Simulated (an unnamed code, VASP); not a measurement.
# NiH2SO in two plane-wave programs, part 2 of 2

Aim: how closely do two programs agree when they are given the same cell, functional and k mesh? The structure shown is the start of the unnamed-code relaxation below; VASP solves that cell, so the two are compared at the walk's first step.

VASP 6.6.1 and the unnamed code.

So far: The starting structure; the unnamed code: relaxation, PBE.

### 3. VASP: single point, PBE, start cell

Level of this step: PBE, spin-polarised from a ferromagnetic start; plane waves and PAW (Ni, S, O, H) (VASP).

The same cell, functional, mesh and smearing now go to VASP, with its own data sets.

Lines of VASP's logs that name or quote its potential files are left out.

INCAR

```
SYSTEM = NiH2SO
PREC = Accurate
ENCUT = 520
EDIFF = 1E-06
NELM = 200
ISMEAR = -1
SIGMA = 0.05
LREAL = .FALSE.
ALGO = Normal
GGA = PE
NBANDS = 21
ISPIN = 2
MAGMOM = 1.41 0.07 0.06 0 0
LASPH = .TRUE.
LMAXMIX = 4
LORBIT = 11
LWAVE = .FALSE.
LCHARG = .FALSE.
ISIF = 2
LDIPOL = .TRUE.
IDIPOL = 3
DIPOL = 0.5 0.5 0.306
LVHAR = .TRUE.
GGA_COMPAT = .FALSE.
NELMDL = -8
KPAR = 2
```

POSCAR

```
NiH2SO
1.0
    3.5006430000      0.0000000000      0.0000000000
    1.7495550000      3.0320890000      0.0000000000
    0.0000000000      0.0000000000     32.6749560000
Ni S O H
1 1 1 2
Direct
    0.3358932415      0.3325660955      0.3059892414
    0.0000000000      0.0000000000      0.3408959755
    0.6684594063      0.6684592702      0.2710824767
    0.9821545002      0.0143514917      0.3738925922
    0.6541078713      0.6863047226      0.2380858906
```

KPOINTS

```
Automatic mesh
0
Gamma
9 9 1
0 0 0
```

Potentials, in the order of the species: Ni, S, O and H (PBE family, release 64).

Command:

```sh
$ mpirun -np 2 vasp_std
```

Numbers of over 12 decimals in the logs are rounded to 6 here.

Output:

```text
[banner, memory and clock lines left out]
running    2 mpi-ranks, on    1 nodes
 distrk:  each k-point on    1 cores,    2 groups
 distr:  one band on    1 cores,    1 groups

 POSCAR found type information on POSCAR NiS O H
 POSCAR found :  4 types and       5 ions
 LDA part: xc-table for (Slater+PW92), standard interpolation
 POSCAR, INCAR and KPOINTS ok, starting setup
 FFT: planning ... GRIDC
 FFT: planning ... GRID_SOFT
 FFT: planning ... GRID
 WAVECAR not read
 entering main loop
       N       E                     dE             d eps       ncg     rms          rms(c)
DAV:   1     0.183448693228E+03    0.18345E+03   -0.76950E+03  3444   0.796E+02
DAV:   2     0.110185891702E+02   -0.17243E+03   -0.16143E+03  4670   0.200E+02
DAV:   3    -0.240648929291E+02   -0.35083E+02   -0.34323E+02  4990   0.925E+01
DAV:   4    -0.252085985846E+02   -0.11437E+01   -0.11385E+01  4577   0.208E+01
DAV:   5    -0.252311100914E+02   -0.22512E-01   -0.22507E-01  4844   0.289E+00
DAV:   6    -0.252317838254E+02   -0.67373E-03   -0.67367E-03  4684   0.442E-01
DAV:   7    -0.252318130965E+02   -0.29271E-04   -0.29270E-04  5025   0.894E-02
DAV:   8    -0.252318140585E+02   -0.96195E-06   -0.96185E-06  4460   0.137E-02    0.187E+01
DAV:   9    -0.240555940191E+02    0.11762E+01   -0.38235E+01  4602   0.790E+01    0.256E+01
DAV:  10    -0.215597594074E+02    0.24958E+01   -0.10487E+01  4669   0.635E+01    0.871E+00
DAV:  11    -0.215612644319E+02   -0.15050E-02   -0.19515E+00  5107   0.115E+01    0.416E+00
DAV:  12    -0.213924838204E+02    0.16878E+00   -0.43623E-01  4328   0.132E+01    0.213E+00
DAV:  13    -0.213169758578E+02    0.75508E-01   -0.15945E-01  4241   0.234E+00    0.121E+00
DAV:  14    -0.212432124438E+02    0.73763E-01   -0.31472E-02  4573   0.304E+00    0.590E-01
[...]
DAV:  33    -0.214650030904E+02   -0.81932E-04   -0.74246E-07  3288   0.448E-03    0.818E-04
DAV:  34    -0.214650418375E+02   -0.38747E-04   -0.33085E-07  3542   0.325E-03    0.674E-04
DAV:  35    -0.214650565498E+02   -0.14712E-04   -0.81817E-08  3625   0.208E-03    0.384E-04
DAV:  36    -0.214650658029E+02   -0.92530E-05   -0.76138E-08  3401   0.189E-03    0.229E-04
DAV:  37    -0.214650693050E+02   -0.35021E-05   -0.25203E-08  3564   0.794E-04    0.153E-04
DAV:  38    -0.214650718986E+02   -0.25936E-05   -0.15474E-08  3424   0.535E-04    0.971E-05
DAV:  39    -0.214650734747E+02   -0.15762E-05   -0.70889E-09  3571   0.434E-04    0.571E-05
DAV:  40    -0.214650741616E+02   -0.68689E-06   -0.31209E-09  3571   0.323E-04
   1 F= -.21465074E+02 E0= -.21464487E+02  d E =-.117523E-02  mag=     1.9958
```

Hardware: 2 MPI ranks of Intel Xeon Platinum 8481C at 2.70GHz (Sapphire Rapids), shared host.

OUTCAR, selected parts (step 3):

```text
ion  position               nearest neighbor table
   1  0.336  0.333  0.306-   2 2.31   3 2.31   3 2.32   2 2.32   2 2.33   3 2.33
   2  0.000  0.000  0.341-   4 1.08   1 2.31   1 2.32   1 2.33
   3  0.668  0.668  0.271-   5 1.08   1 2.31   1 2.32   1 2.33
   4  0.982  0.014  0.374-   2 1.08
   5  0.654  0.686  0.238-   3 1.08

  LATTYP: Found a base centered orthorhombic cell.
 ALAT       =     3.5014101285
 B/A-ratio  =     1.7315450544
 C/A-ratio  =     9.3319419323

 Subroutine GETGRP returns: Found  1 space group operations
 (whereof  1 operations were pure point group operations)

The static configuration has the point symmetry C_1 .

 Found     41 irreducible k-points:

   k-points           NKPTS =     41   k-points in BZ     NKDIM =     41   number of bands    NBANDS=     21

   dimension x,y,z NGX =    28 NGY =   28 NGZ =  250
   dimension x,y,z NGXF=    56 NGYF=   56 NGZF=  500

   ENCUT  =  520.0 eV  38.22 Ry    6.18 a.u.   6.51  6.51 60.75*2*pi/ulx,y,z

   NELECT =      24.0000    total number of electrons

 k-points in reciprocal lattice and weights: Automatic mesh
   0.00000000  0.00000000  0.00000000       0.012
   0.11111111  0.00000000  0.00000000       0.025
   0.00000000 -0.11111111  0.00000000       0.025
   0.22222222  0.00000000  0.00000000       0.025
   0.00000000 -0.22222222  0.00000000       0.025
   0.33333333  0.00000000  0.00000000       0.025
   0.00000000 -0.33333333  0.00000000       0.025
   0.44444444  0.00000000  0.00000000       0.025
   0.00000000 -0.44444444  0.00000000       0.025
[...]
0.44444444  0.44444444  0.00000000       0.025
  -0.44444444  0.44444444  0.00000000       0.025

 dipolmoment           0.000000      0.000000     -0.010554 electrons x Angstroem

 average (electrostatic) potential at core
       1 -93.9984       2 -94.2529       3 -77.4026       4 -44.8013       5 -40.7972

 E-fermi :  -2.0687

 spin component 1
 k-point     1 :       0.0000    0.0000    0.0000
  band No.  band energies     occupation
    ...
      9      -4.4840      1.00000
     10      -3.9863      1.00000
     11      -3.9666      1.00000
     12      -2.2139      0.94811
     13      -2.2077      0.94165
     14      -0.4126      0.00000
     15       0.2762      0.00000
     16       1.0479      0.00000
     17       1.2475      0.00000
     18       1.4127      0.00000
    ...

 k-point     2 :       0.1111    0.0000    0.0000
  band No.  band energies     occupation
    ...
      9      -4.5357      1.00000
     10      -4.0651      1.00000
     11      -3.9239      1.00000
     12      -2.6243      0.99999
     13      -2.3027      0.99080
     14      -0.1435      0.00000
     15       0.5000      0.00000
     16       1.2527      0.00000
     17       1.4686      0.00000
     18       1.6306      0.00000
    ...

 k-point     3 :       0.0000   -0.1111    0.0000
  band No.  band energies     occupation
    ...
      9      -4.5304      1.00000
     10      -4.0730      1.00000
     11      -3.9169      1.00000
     12      -2.6170      0.99998
     13      -2.3036      0.99096
     14      -0.1459      0.00000
     15       0.4992      0.00000
     16       1.2527      0.00000
     17       1.4676      0.00000
     18       1.6299      0.00000
    ...

 k-point     4 :       0.2222    0.0000    0.0000
  band No.  band energies     occupation
    ...
      9      -4.5893      1.00000
     10      -4.1514      1.00000
     11      -3.9292      1.00000
     12      -3.3079      1.00000
     13      -2.4683      0.99966
     14       0.5089      0.00000
     15       1.0512      0.00000
     16       1.8608      0.00000
     17       2.0677      0.00000
     18       2.2548      0.00000
    ...

 k-point     5 :       0.0000   -0.2222    0.0000
  band No.  band energies     occupation
    ...
      9      -4.5842      1.00000
     10      -4.1538      1.00000
     11      -3.9236      1.00000
     12      -3.2965      1.00000
     13      -2.4672      0.99965
     14       0.5021      0.00000
     15       1.0504      0.00000
     16       1.8608      0.00000
     17       2.0647      0.00000
     18       2.2519      0.00000
    ...

 k-point     6 :       0.3333    0.0000    0.0000
  band No.  band energies     occupation
    ...
      9      -4.6191      1.00000
     10      -4.2356      1.00000
     11      -4.1084      1.00000
     12      -3.7678      1.00000
     13      -2.5531      0.99994
     14       1.3414      0.00000
     15       1.8316      0.00000
     16       2.7884      0.00000
     17       2.8697      0.00000
     18       3.1262      0.00000
    ...

  Total       -1.1776092     -1.1820424      8.8165778      0.0058945      0.7626540     -0.4971720
  in kB       -5.4401016     -5.4605809     40.7291968      0.0272301      3.5231682     -2.2967433
  external PRESSURE =       9.9428381 kB  Pullay stress =       0.0000000 kB

  energy-cutoff  :      520.00
  volume of cell :      346.82
      direct lattice vectors                 reciprocal lattice vectors
     3.500643000  0.000000000  0.000000000     0.285661806 -0.164830597  0.000000000
     1.749555000  3.032089000  0.000000000     0.000000000  0.329805622  0.000000000
     0.000000000  0.000000000 32.674956000     0.000000000  0.000000000  0.030604479

 POSITION                                       TOTAL-FORCE (eV/Angst)
 -----------------------------------------------------------------------------------
      1.75768      1.00837      9.99818        -0.014351     -0.021975     -0.544708
      0.00000      0.00000     11.13876         0.473480     -0.514786    -14.238303
      3.50954      2.02683      8.85761        -0.087292      0.222280     -2.500398
      3.46328      0.04352     12.21692        -0.442133      0.518534     13.662057
      3.49053      2.08094      7.77945         0.070297     -0.204052      3.621352
 -----------------------------------------------------------------------------------
    total drift:                                0.000141     -0.000071     -0.000025

  FREE ENERGIE OF THE ION-ELECTRON SYSTEM (eV)
  ---------------------------------------------------
  free  energy   TOTEN  =       -21.4650741616 eV

  energy  without entropy=      -21.4638989341  energy(sigma->0) =      -21.46448655

 vacuum level on the upper side and lower side of the slab         0.956         1.136

 total charge
# of ion       s       p       d       tot
------------------------------------------
    1        0.333   0.361   8.193   8.888
    2        1.330   2.625   0.000   3.955
    3        1.558   3.386   0.000   4.943
    4        0.804   0.106   0.000   0.910
    5        0.528   0.064   0.000   0.592
--------------------------------------------------
tot          4.553   6.542   8.193  19.288

 magnetization (x)
# of ion       s       p       d       tot
------------------------------------------
    1       -0.004   0.005   1.419   1.420
    2        0.029   0.215   0.000   0.244
    3        0.014   0.139   0.000   0.153
    4       -0.003   0.008   0.000   0.005
    5        0.002   0.001   0.000   0.003
--------------------------------------------------
tot          0.038   0.368   1.419   1.825

[... 6 further parts left out ...]
```

### 4. Differences

Known differences besides the potentials themselves: VASP starts from the moments at which the unnamed code ended; the unnamed code cuts the interaction across the vacuum, VASP repeats the sheet with a dipole correction (LDIPOL); the data sets hold 32 valence electrons in the unnamed code (on its default PAW (the set named soft_2) files) and 24 in VASP; the cutoff is 420 eV in the unnamed code and 520 eV in VASP. Total energies have different zeros and are not compared.

Forces (eV/Å; atoms numbered as in POSCAR):

```csv
atom,"unnamed code x, y, z","VASP x, y, z"
Ni1,"-0.015, -0.022, -0.506","-0.014, -0.022, -0.545"
S2,"0.496, -0.540, -14.887","0.473, -0.515, -14.238"
O3,"-0.089, 0.227, -2.585","-0.087, 0.222, -2.500"
H4,"-0.464, 0.544, 14.275","-0.442, 0.519, 13.662"
H5,"0.072, -0.209, 3.704","0.070, -0.204, 3.621"
```

The forces differ by 233 meV/Å r.m.s., which is 4.5 % of the r.m.s. force of 5.229 eV/Å (both taken over all components). Moments aren't recorded for both runs of this pair, so they may hold unlike magnetic states. Where the cell holds vacuum, a pressure given here is an average over it and none of the material.

### 5. Other set-ups

Further runs change the set-up of one program: the unnamed code's method, potentials or start, or VASP's data sets, cutoff or form of LDA. The table gives that difference for each run.

```csv
run,r.m.s. force difference (meV/Å)
as above,233
"VASP with the data sets Ni_sv_GW, S, O and H",231
```

### 6. Results

```
r.m.s. force difference (single point, PBE, start cell) : 4.5 % of the r.m.s. force
```

The r.m.s. force difference is 4.5 % of the r.m.s. force (single point, PBE, start cell), beyond the 3 % picked in this series as the mark of a large difference. The data sets hold unlike numbers of valence electrons (32 in the unnamed code and 24 in VASP), so part of the differences may come from the potentials. For single point, PBE, start cell, no further run moves any of the tabulated differences by more than a quarter of its size. How closely two codes agree says nothing of how well the functional describes the real material.

[Lines on the potential files, build, host, timing and source positions are cut from VASP's logs without a mark.]

[Logs are printed without paths, hosts, clocks, repeated set-up lines and the standing remarks that a program may print on its own settings, such as how far it seeks lower states.]

[Hosts, paths, dates, database ids (printed as entryN), source tags and the programs' standing remarks are cut or masked in the printed files.]

[VASP runs that did not converge can be left out without a line of their own.]
